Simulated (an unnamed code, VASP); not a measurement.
# ScAl in two plane-wave programs

Aim: how closely do two programs agree when they are given the same cell, functional and k mesh? The cell is taken from a series of runs on this material, whose earlier steps may have relaxed, scaled, displaced or heated it; both programs get it as it stands.

Main program and level: unnamed code; plane waves, with VASP 6.6.1 beside it; PBEsol.

## 1. Starting point

It takes space group Pm-3m (No. 221, cubic). The conventional cell has a = 3.344 Å, b = 3.344 Å, c = 3.344 Å, α = 90.00°, β = 90.00°, γ = 90.00°. Sc has 8 Al at 2.90 Å nearest. Al has 8 Sc at 2.90 Å nearest. Farther neighbours are not listed.

## 2. The unnamed code: relaxation of cell and atoms, PBEsol

The unnamed code runs on its PAW soft_1 files.

The relaxed volume is the usual yardstick between codes: in a stiff, nearly cubic crystal its relative difference is about their pressure difference at one cell divided by the bulk modulus.

Contents of input.yaml:

```yaml
crystal:
  lattice:
    - [3.3444484184, 0.0, 0.0]
    - [0.0, 3.3444484184, 0.0]
    - [0.0, 0.0, 3.3444484184]
  atoms:
    - { symbol: Sc, position: [0.5, 0.5, 0.5] }
    - { symbol: Al, position: [0.0, 0.0, 0.0] }
kpoints:
  mp_grid: { grid: [12, 12, 12] }
hamiltonian:
  xc: pbesol
  pseudopotentials: { kind: paw, paw: { folder: soft_1 }, xc_functional: pbe }
scf:
  occupations: { method: methfessel_paxton, width: 0.2 }
output:
  forces: true
  stress: true
  eigenvalues: true
relax:
  adjacent_minimum: "off"
  f_tol: 0.001
  max_steps: 60
  cell: { stress_tol: 0.01 }
```

Command:

```sh
$ dft run input.yaml --threads 4 --pin off --max-ram 10240MiB --backend cpu --events-out ev --progress --plain --runs-dir out
```

Numbers of over 12 decimals in the logs are rounded to 6 here.

The program printed:

```text
Engine: dft, aarch64-unknown-linux-gnu
Pseudopotentials: kind: paw
Pseudopotential: Sc, paw, valence charge 11, recommended cutoff 420 eV (normal), soft_1/Sc.paw
Pseudopotential: Al, paw, valence charge 3, recommended cutoff 420 eV (normal), soft_1/Al.paw
Functional definition: PBEsol
  exchange = pbesol_x
  correlation = pbesol_c
Crystal: 2 atoms, lattice volume = 37.409 Å³
Basis set: ecut = 420 eV, 739 PW (Γ), exchange–correlation on 48×48×48 points (8 copies of the dense FFT grid, shifted against one another)
Bands: 11, of which v1, the nominal top of the filled ones, is band 7 counted from 1 (6 counted from 0)
Symmetry: 48 space group operations
Space group: Pm-3m (ITA 221), of the structure as read, at distance tolerance 3.3e-5 Å
k-points: 84 of 1728
Non-local potential: Sc, projectors of the file, l = 0: 3, l = 1: 2, l = 2: 3, l = 3: 1
Non-local potential: Al, projectors of the file, l = 0: 2, l = 1: 2, l = 2: 1
PAW form: soft (Blöchl's): semilocal exchange-correlation on the pseudo side does not see the compensation charge
PAW frozen core: Sc, regenerated for the run's functional, and the local potential with it (the file was generated under x = pbe(κ = 0.804, μ = 0.219515), c = pbe(β = 0.066725))
PAW frozen core: Al, regenerated for the run's functional, and the local potential with it (the file was generated under x = pbe(κ = 0.804, μ = 0.219515), c = pbe(β = 0.066725))
PAW one-centre angular grid: Sc, 590 points (default); XC on 64 Gauss nodes
PAW one-centre angular grid: Al, 110 points (default); XC on 64 Gauss nodes
Initial density: superposition of atomic densities (chi_scale 0.1, normalization cell, long waves kept (reshape's long-wave potential 0.00 eV rms))
Initial wavefunctions: pseudopotential atomic-orbital guess
Functional: x = pbesol(κ = 0.804, μ = 0.123457), c = pbesol(β = 0.046)
SCF iter   1: F=—  HF=-2636.965038 eV  |F-HF|=—  |Δ(HF+E_count)|=         —  Δρ=2.39e-2  dr2=2.42e-1  ethr=3.10e-3  ⟨swp⟩=5.0  Hψ=4834  notcnv=0
preconditioner: auto → none  [metal: Δε(μ)=0.073 eV  Ē_g=5.212 eV  σ=0.200 eV  W_gap=0.30  n_scr=6 (ndim 8)  ℏωp=14.9 eV  f_vac=0.000  D(μ)=0.74/eV (n_scr^D=6)  sad-step TF]
SCF iter   2: F=—  HF=-2636.893721 eV  |F-HF|=—  |Δ(HF+E_count)|=   7.13e-2  S|Δr|=    0.00e0  Δρ=1.36e-2  dr2=8.08e-2  ethr=1.73e-3  ⟨swp⟩=2.0  Hψ=1864  notcnv=0
SCF iter   3: F=—  HF=-2636.859941 eV  |F-HF|=—  |Δ(HF+E_count)|=   3.38e-2  S|Δr|=    0.00e0  Δρ=6.33e-3  dr2=2.59e-2  ethr=5.77e-4  ⟨swp⟩=2.0  Hψ=1293  notcnv=0
SCF iter   4: F=—  HF=-2636.852444 eV  |F-HF|=—  |Δ(HF+E_count)|=   7.50e-3  S|Δr|=    0.00e0  Δρ=1.21e-3  dr2=5.21e-4  ethr=1.85e-4  ⟨swp⟩=2.6  Hψ=1665  notcnv=0
SCF iter   5: F=—  HF=-2636.852396 eV  |F-HF|=—  |Δ(HF+E_count)|=   4.79e-5  S|Δr|=    0.00e0  Δρ=1.03e-4  dr2=3.00e-6  ethr=3.72e-6  ⟨swp⟩=2.8  Hψ=1556  notcnv=0
SCF iter   6: F=—  HF=-2636.852402 eV  |F-HF|=—  |Δ(HF+E_count)|=   5.74e-6  S|Δr|=    0.00e0  Δρ=1.62e-5  dr2=1.04e-7  ethr=2.14e-8  ⟨swp⟩=2.3  Hψ=1302  notcnv=0
SCF iter   7: F=-2636.852402 eV  HF=-2636.852402 eV  |F-HF|=9.50e-10  |Δ(HF+E_count)|=   1.21e-8  S|Δr|=    0.00e0  Δρ=1.89e-6  dr2=1.06e-9  ethr=7.14e-10  ⟨swp⟩=4.2  Hψ=3788  notcnv=0
SCF 1 converged in 7 iterations: F = -2636.852402 eV  dr2 = 1.06e-9
  greatest PAW one-centre occupation: 0.998 electrons in one spin orbital (limit 2), on the Sc atom at site 0 (counted from 0), in its partial waves of l = 0
relax step   1: F+E_penalty+E_count = -2636.85240219 eV  Δ(F+E_penalty+E_count) = +0.000e0 eV  max|allowed force component| = 2.235e-29 eV/Å  Δτ_max = 0.0000 Å  P = -0.006 GPa  Ω = 37.409 Å³  (7 SCF iters, dr2 threshold 1.00e-7 eV, accepted)
Initial density: handed on by an earlier stage of this run
Initial wavefunctions: pseudopotential atomic-orbital guess (no wavefunctions were taken with the density)
iter 1 solved again at ethr=1.81e-9 eV; its pass at ethr=3.10e-3 eV (dr2=2.54e-7 eV) is discarded
SCF iter   1: F=—  HF=-2636.852403 eV  |F-HF|=—  |Δ(HF+E_count)|=         —  Δρ=1.70e-6  dr2=9.18e-10  ethr=1.81e-9  ⟨swp⟩=3.1  Hψ=8000  notcnv=0
preconditioner: auto → none  [metal: Δε(μ)=0.091 eV  Ē_g=5.045 eV  σ=0.200 eV  W_gap=0.37  n_scr=6 (ndim 8)  ℏωp=14.9 eV  f_vac=0.000  D(μ)=0.78/eV (n_scr^D=6)]
SCF iter   2: F=—  HF=-2636.852402 eV  |F-HF|=—  |Δ(HF+E_count)|=   8.89e-7  S|Δr|=    0.00e0  Δρ=7.88e-7  dr2=1.95e-10  ethr=6.56e-12  ⟨swp⟩=2.0  Hψ=1553  notcnv=0
SCF iter   3: F=—  HF=-2636.852402 eV  |F-HF|=—  |Δ(HF+E_count)|=  2.18e-11  S|Δr|=    0.00e0  Δρ=4.17e-7  dr2=7.59e-11  ethr=1.40e-12  ⟨swp⟩=2.0  Hψ=1464  notcnv=0
SCF iter   4: F=—  HF=-2636.852402 eV  |F-HF|=—  |Δ(HF+E_count)|=  1.55e-11  S|Δr|=    0.00e0  Δρ=1.87e-7  dr2=1.00e-11  ethr=5.42e-13 (applied; sched 1.00e-12)  ⟨swp⟩=2.0  Hψ=1061  notcnv=0
SCF iter   5: F=-2636.852402 eV  HF=-2636.852402 eV  |F-HF|=0.00e0  |Δ(HF+E_count)|=  9.09e-13  S|Δr|=    0.00e0  Δρ=4.90e-8  dr2=4.43e-13  ethr=1.00e-12  ⟨swp⟩=3.0  Hψ=3254  notcnv=0
SCF 2 converged in 5 iterations: F = -2636.852402 eV  dr2 = 4.43e-13
relax step   2: F+E_penalty+E_count = -2636.85240219 eV  Δ(F+E_penalty+E_count) = -5.139e-10 eV  max|allowed force component| = 1.331e-28 eV/Å  Δτ_max = 0.0000 Å  P = -0.006 GPa  Ω = 37.409 Å³  stress off target by 6.47e-3 GPa  SCF on the basis re-selected at this cell (its energy is not comparable with the rows above)  (5 SCF iters)
basis re-selected at this cell: Δ(F+E_penalty+E_count) = -5.139e-10 eV, ΔP = -0.000 GPa vs the last step (what re-selecting the basis moved, of the pressure what is left beyond the Pulay correction that the steps carried, after the strain that the cell walked since its last selection, with what the two solves' SCF thresholds leave and, on support functions, any second-order correction that the steps lacked; it is no  [...]
SCF converged after 5 iterations
Stability not checked: this state was not tested for a lower state beside it, because cold or Methfessel-Paxton smearing, or corrected tetrahedra, fill the levels in a way that the test cannot read (fill_not_monotonic; see scf.lower_state_search)
Free energy (F): -2636.852402 eV
Harris-Foulkes:  -2636.852402 eV  (|F-HF|=0.00e0)
Internal energy: -2636.853201 eV  (E = F + TS)
E sigma→0 (E₀):  -2636.852602 eV
Entropy (-TS):   0.000799 eV (0.400 meV/atom)
Fermi energy:    9.699615 eV
--- Per-component energies (eV) ---
  E_band       = -148.526584
  E_kinetic    = 231.250486
  E_local      = -912.355580  (includes V_loc(G=0)·N_el)
  E_nonlocal   = 154.114143
  E_hartree    = 344.931795
  E_xc         = -122.911281
  E_vxc        = -134.978461  (∫ρ·V_xc dr)
  E_paw        = -1424.043969  (= ΣΔE_a)
  E_vpaw       = -176.420773  (= ΣTr[D̂ρ^β])
  E_aug_tail   = 0.000030  (compensation charges beyond the density's cutoff)
  E_ewald      = -907.986989
  E_core_change = 0.148164  (= ΣΔE_core)
  E_smearing   = 0.000799  (= −TS)
  E_closure    = 0.000000  (closes the sum)
  Σ components = -2636.852402   (vs F -2636.852402, Δ=0.00e0)
--- Forces (eV/Å), atoms counted from 1 ---
  atom   1  Sc    -0.00000000    -0.00000000     0.00000000
  atom   2  Al     0.00000000     0.00000000     0.00000000
  max |Σ_I F_I| component: 2.56e-28 eV/Å
--- Stress (GPa, compression-positive) ---
       -0.006467       0.000000       0.000000
        0.000000      -0.006467       0.000000
        0.000000       0.000000      -0.006467
  P = ⅓ Tr σ = -0.0065 GPa (-0.065 kbar)
--- Band table (eV; the first three rows and the last of 84) ---
  k-point 0: bands = [... 3 lower, -18.1278, 1.1720, 8.9992, 8.9992, 12.4888, 12.4888, 12.4888, 13.5302]
  k-point 1: bands = [... 3 lower, -18.1266, 1.2733, 8.9020, 9.0511, 12.1542, 12.1542, 12.5042, 13.2476]
  k-point 2: bands = [... 3 lower, -18.1234, 1.5728, 8.5230, 9.1996, 11.6286, 11.6286, 12.5469, 12.8386]
  k-point 83: bands = [... 3 lower, -18.2706, 7.1097, 7.1097, 7.1097, 9.3583, 12.6677, 12.6677, 12.6677]
--- Relaxed structure (1 steps of the walk, 1 accepted, 1 SCFs on fresh bases) ---
  F+E_penalty+E_count = -2636.85240219 eV   max|allowed force component| = 1.331e-28 eV/Å   (the final SCF, on the basis selected at the relaxed cell)
  cell:  # Å, volume = 37.4088 Å³
    - [3.3444484184, 0.0, 0.0]
    - [0.0, 3.3444484184, 0.0]
    - [0.0, 0.0, 3.3444484184]
  atoms:
    - { symbol: Sc, position: [0.500000, 0.500000, 0.500000] }
    - { symbol: Al, position: [0.0, 0.0, 0.0] }
```

Run time: 1.4 s. Hardware: 4 threads of Arm Neoverse V2, shared host; peak memory 0.35 GiB.

## 3. VASP: relaxation of cell and atoms, PBEsol

The same cell, functional, mesh and smearing now go to VASP, with its own data sets.

Lines of VASP's logs that name or quote its potential files are left out.

Contents of INCAR:

```
SYSTEM = ScAl
PREC = Accurate
ENCUT = 500
EDIFF = 1E-07
NELM = 120
ISMEAR = 1
SIGMA = 0.2
LREAL = .FALSE.
ALGO = Normal
GGA = PS
NBANDS = 13
LASPH = .TRUE.
LORBIT = 11
LWAVE = .FALSE.
LCHARG = .FALSE.
ISIF = 3
IBRION = 2
NSW = 80
EDIFFG = -0.005
GGA_COMPAT = .FALSE.
NELMIN = 4
KPAR = 2
```

Contents of POSCAR:

```
ScAl
1.0
    3.3444480000      0.0000000000      0.0000000000
    0.0000000000      3.3444480000      0.0000000000
    0.0000000000      0.0000000000      3.3444480000
Sc Al
1 1
Direct
    0.5000000000      0.5000000000      0.5000000000
    0.0000000000      0.0000000000      0.0000000000
```

Contents of KPOINTS:

```
Automatic mesh
0
Gamma
12 12 12
0 0 0
```

The projector-augmented-wave data sets are Sc_sv and Al (PBE family, release 64).

Command:

```sh
$ mpirun -np 2 vasp_std
```

The program printed:

```text
[banner, memory and clock lines left out]
running    2 mpi-ranks, on    1 nodes
 distrk:  each k-point on    1 cores,    2 groups
 distr:  one band on    1 cores,    1 groups

 POSCAR found type information on POSCAR ScAl
 POSCAR found :  2 types and       2 ions
|                                                                             |
|               ----> ADVICE to this user running VASP <----                  |
|                                                                             |
|     You enforced a specific xc type in the INCAR file but a different       |
|     [... a line on the potential file left out ...]
|     I HOPE YOU KNOW WHAT YOU ARE DOING!                                     |
|                                                                             |

 LDA part: xc-table for (Slater+PW92), standard interpolation
 POSCAR, INCAR and KPOINTS ok, starting setup
 FFT: planning ... GRIDC
 FFT: planning ... GRID_SOFT
 FFT: planning ... GRID
 WAVECAR not read
 entering main loop
       N       E                     dE             d eps       ncg     rms          rms(c)
DAV:   1     0.126645991759E+03    0.12665E+03   -0.65647E+03  2224   0.986E+02
DAV:   2    -0.944709024731E+01   -0.13609E+03   -0.13269E+03  2245   0.341E+02
DAV:   3    -0.127275660008E+02   -0.32805E+01   -0.31748E+01  3316   0.668E+01
DAV:   4    -0.127969958495E+02   -0.69430E-01   -0.69372E-01  2780   0.788E+00
DAV:   5    -0.127993891628E+02   -0.23933E-02   -0.23929E-02  3192   0.129E+00    0.780E+00
DAV:   6    -0.116827709838E+02    0.11166E+01   -0.25986E+00  3518   0.216E+01    0.226E+00
DAV:   7    -0.116370418980E+02    0.45729E-01   -0.97518E-02  3621   0.323E+00    0.961E-01
DAV:   8    -0.116229427535E+02    0.14099E-01   -0.10352E-02  2608   0.986E-01    0.213E-01
DAV:   9    -0.116225504074E+02    0.39235E-03   -0.68563E-04  3541   0.374E-01    0.116E-01
DAV:  10    -0.116225428359E+02    0.75715E-05   -0.68763E-05  3512   0.941E-02    0.140E-02
DAV:  11    -0.116225421010E+02    0.73482E-06   -0.11005E-05  3399   0.469E-02    0.705E-03
DAV:  12    -0.116225415531E+02    0.54791E-06   -0.20278E-06  3361   0.228E-02    0.192E-03
DAV:  13    -0.116225415348E+02    0.18372E-07   -0.20017E-08  1277   0.199E-03
   1 F= -.11622542E+02 E0= -.11622815E+02  d E =-.116225E+02
 curvature:   0.00 expect dE= 0.000E+00 dE for cont linesearch  0.000E+00
 trial: gam= 0.00000 g(F)=  0.000E+00 g(S)=  0.514E-04 ort = 0.000E+00 (trialstep = 0.100E+01)
 search vector abs. value=  0.514E-04
 bond charge predicted
       N       E                     dE             d eps       ncg     rms          rms(c)
DAV:   1    -0.116229938852E+02   -0.45233E-03   -0.10842E-02  2663   0.158E+00    0.156E-01
DAV:   2    -0.116225821618E+02    0.41172E-03   -0.10952E-03  3271   0.544E-01    0.337E-02
DAV:   3    -0.116225629610E+02    0.19201E-04   -0.32638E-05  3356   0.585E-02    0.174E-02
DAV:   4    -0.116225561912E+02    0.67698E-05   -0.13632E-05  2440   0.300E-02    0.499E-03
DAV:   5    -0.116225558970E+02    0.29421E-06   -0.27449E-07  3082   0.764E-03    0.237E-03
DAV:   6    -0.116225557039E+02    0.19317E-06   -0.32877E-08  1207   0.248E-03    0.269E-04
DAV:   7    -0.116225557227E+02   -0.18809E-07   -0.57261E-09  1197   0.970E-04
   2 F= -.11622556E+02 E0= -.11622824E+02  d E =-.141879E-04
 trial-energy change:   -0.000014  1 .order   -0.000015   -0.000051    0.000021
 step:   0.6925(harm=  0.7127)  dis= 0.00000  next Energy=   -11.622559 (dE=-0.174E-04)
 bond charge predicted
       N       E                     dE             d eps       ncg     rms          rms(c)
DAV:   1    -0.116225998718E+02   -0.44168E-04   -0.10225E-03  2647   0.485E-01    0.477E-02
DAV:   2    -0.116225608984E+02    0.38973E-04   -0.10221E-04  3268   0.166E-01    0.104E-02
DAV:   3    -0.116225591624E+02    0.17361E-05   -0.30978E-06  3408   0.183E-02    0.536E-03
DAV:   4    -0.116225587671E+02    0.39523E-06   -0.12883E-06  2440   0.921E-03    0.152E-03
DAV:   5    -0.116225588667E+02   -0.99562E-07   -0.17301E-08  1347   0.235E-03
   3 F= -.11622559E+02 E0= -.11622829E+02  d E =-.173319E-04
 curvature:  -0.35 expect dE=-0.300E-07 dE for cont linesearch -0.300E-07
 trial: gam=-0.03892 g(F)=  0.450E-65 g(S)=  0.845E-07 ort = 0.208E-05 (trialstep = 0.938E+00)
 search vector abs. value=  0.239E-09
 reached required accuracy - stopping structural energy minimisation
```

Hardware: 2 MPI ranks of Intel Xeon Platinum 8559C (Emerald Rapids), shared host.

Parts of OUTCAR (step 3):

```text
ion  position               nearest neighbor table
   1  0.500  0.500  0.500-   2 2.90   2 2.90   2 2.90   2 2.90   2 2.90   2 2.90   2 2.90   2 2.90

  LATTYP: Found a simple cubic cell.
 ALAT       =     3.3444480000

 Subroutine GETGRP returns: Found 48 space group operations
 (whereof 48 operations were pure point group operations)

The static configuration has the point symmetry O_h .

 Found     84 irreducible k-points:

   k-points           NKPTS =     84   k-points in BZ     NKDIM =     84   number of bands    NBANDS=     13

   dimension x,y,z NGX =    24 NGY =   24 NGZ =   24
   dimension x,y,z NGXF=    48 NGYF=   48 NGZF=   48

   ENCUT  =  500.0 eV  36.75 Ry    6.06 a.u.   6.10  6.10  6.10*2*pi/ulx,y,z

   NELECT =      14.0000    total number of electrons

 k-points in reciprocal lattice and weights: Automatic mesh
   0.00000000  0.00000000  0.00000000       0.001
   0.08333333  0.00000000  0.00000000       0.003
   0.16666667  0.00000000  0.00000000       0.003
   0.25000000  0.00000000  0.00000000       0.003
   0.33333333  0.00000000  0.00000000       0.003
   0.41666667  0.00000000  0.00000000       0.003
   0.50000000  0.00000000  0.00000000       0.002
   0.08333333  0.08333333  0.00000000       0.007
   0.16666667  0.08333333  0.00000000       0.014
[...]
0.50000000  0.50000000  0.41666667       0.003
   0.50000000  0.50000000  0.50000000       0.001

 average (electrostatic) potential at core
       1 -44.4830       2 -73.7516

 E-fermi :   6.1306

 k-point     1 :       0.0000    0.0000    0.0000
  band No.  band energies     occupation
    ...
      3     -21.6990      2.00000
      4     -21.6990      2.00000
      5      -2.4018      2.00000
      6       5.4301      2.00001
      7       5.4301      2.00001
      8       8.9146     -0.00000
      9       8.9146     -0.00000
     10       8.9146     -0.00000
     11       9.9719     -0.00000
     12       9.9719     -0.00000
    ...

 k-point     2 :       0.0833    0.0000    0.0000
  band No.  band energies     occupation
    ...
      3     -21.6978      2.00000
      4     -21.6978      2.00000
      5      -2.3002      2.00000
      6       5.3330      2.00000
      7       5.4819      2.00004
      8       8.5826     -0.00000
      9       8.5826     -0.00000
     10       8.9299     -0.00000
     11       9.6869     -0.00000
     12      10.3706      0.00000
    ...

 k-point     3 :       0.1667    0.0000    0.0000
  band No.  band energies     occupation
    ...
      3     -21.6946      2.00000
      4     -21.6946      2.00000
      5      -1.9997      2.00000
      6       4.9543      2.00000
      7       5.6304      2.00231
      8       8.0580     -0.00000
      9       8.0580     -0.00000
     10       8.9723     -0.00000
     11       9.2742     -0.00000
     12      11.1017      0.00000
    ...

  Total        0.0010808      0.0010808      0.0010808     -0.0000000     -0.0000000      0.0000000
  in kB        0.0462269      0.0462269      0.0462269     -0.0000000     -0.0000000      0.0000000
  external PRESSURE =       0.0462269 kB  Pullay stress =       0.0000000 kB

  energy-cutoff  :      500.00
  volume of cell :       37.46
      direct lattice vectors                 reciprocal lattice vectors
     3.345936289  0.000000000 -0.000000000     0.298870006 -0.000000000 -0.000000000
     0.000000000  3.345936289  0.000000000    -0.000000000  0.298870006  0.000000000
     0.000000000 -0.000000000  3.345936289     0.000000000 -0.000000000  0.298870006

 POSITION                                       TOTAL-FORCE (eV/Angst)
 -----------------------------------------------------------------------------------
      1.67297      1.67297      1.67297         0.000000     -0.000000      0.000000
      0.00000      0.00000      0.00000        -0.000000      0.000000      0.000000
 -----------------------------------------------------------------------------------
    total drift:                                0.000000     -0.000000     -0.000000

  FREE ENERGIE OF THE ION-ELECTRON SYSTEM (eV)
  ---------------------------------------------------
  free  energy   TOTEN  =       -11.6225588667 eV

  energy  without entropy=      -11.6233690842  energy(sigma->0) =      -11.62282894

 reached required accuracy - stopping structural energy minimisation

 total charge
# of ion       s       p       d       tot
------------------------------------------
    1        2.218   6.148   1.154   9.520
    2        0.430   0.379   0.000   0.809
--------------------------------------------------
tot          2.649   6.527   1.154  10.330

[... 3 further parts left out ...]
```

## 4. Differences

Known differences besides the potentials themselves: the cutoff is 420 eV in the unnamed code and 500 eV in VASP; the unnamed code makes its cores anew for this functional, VASP keeps those of its PBE data sets; the unnamed code adds a Pulay correction to the stress that steers its cell, VASP none. Total energies have different zeros and are not compared.

The two programs side by side:

| quantity | unnamed code | VASP | difference |
| --- | --- | --- | --- |
| volume (Å³) | 37.41 | 37.46 | -0.13 % |
| edge a after relaxation, in the typed setting (Å) | 3.344 | 3.346 | -0.04 % |

(Part 1 of 2 ends here.)

[Lines on the potential files, build, host, timing and source positions are cut from VASP's logs without a mark.]

[Logs are printed without paths, hosts, clocks, repeated set-up lines and the standing remarks that a program may print on its own settings, such as how far it seeks lower states.]

[Hosts, paths, dates, database ids (printed as entryN), source tags and the programs' standing remarks are cut or masked in the printed files.]

[VASP runs that did not converge can be left out without a line of their own.]
